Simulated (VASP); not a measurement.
A run of VASP 6.6.1:

File INCAR:

```
SYSTEM = VIr3
ALGO = Fast
EDIFF = 1E-6
EDIFFG = -0.02
ENCUT = 600
GGA = PE
IBRION = 2
ISIF = 3
ISMEAR = 0
LASPH = .TRUE.
LCHARG = .FALSE.
LREAL = .FALSE.
LWAVE = .FALSE.
NELM = 100
NSW = 70
PREC = Accurate
SIGMA = 0.1
```

Contents of KPOINTS:

```
k-points
0
G
  12 12 12
  0 0 0
```

Contents of POSCAR:

```
VIr3
1.0
    3.8348075843      0.0000000000      0.0000000000
    0.0000000000      3.8348075843      0.0000000000
    0.0000000000      0.0000000000      3.8348075843
V Ir
1 3
Direct
    0.0000000000      0.0000000000      0.0000000000
    0.0000000000      0.5000000000      0.5000000000
    0.5000000000      0.0000000000      0.5000000000
    0.5000000000      0.5000000000      0.0000000000
```

Potentials or basis: VASP PAW PBE potentials, release 64 (V_sv, Ir).

Run with:

```bash
$ cat potpaw_PBE.64/V_sv/POTCAR potpaw_PBE.64/Ir/POTCAR > POTCAR
$ mpirun -np 1 vasp_std > vasp.out
```

Hardware: 1 thread of Intel(R) Xeon(R) 6975P-C (Granite Rapids) (shared host).

**Question.** Estimate the wall time of this run.

**Answer.** Run time: 52 s on 1 thread of Intel(R) Xeon(R) 6975P-C (Granite Rapids) (shared host), peak memory 0.28 GiB. Counts: scf iterations 20, k points 84, ion steps 1.
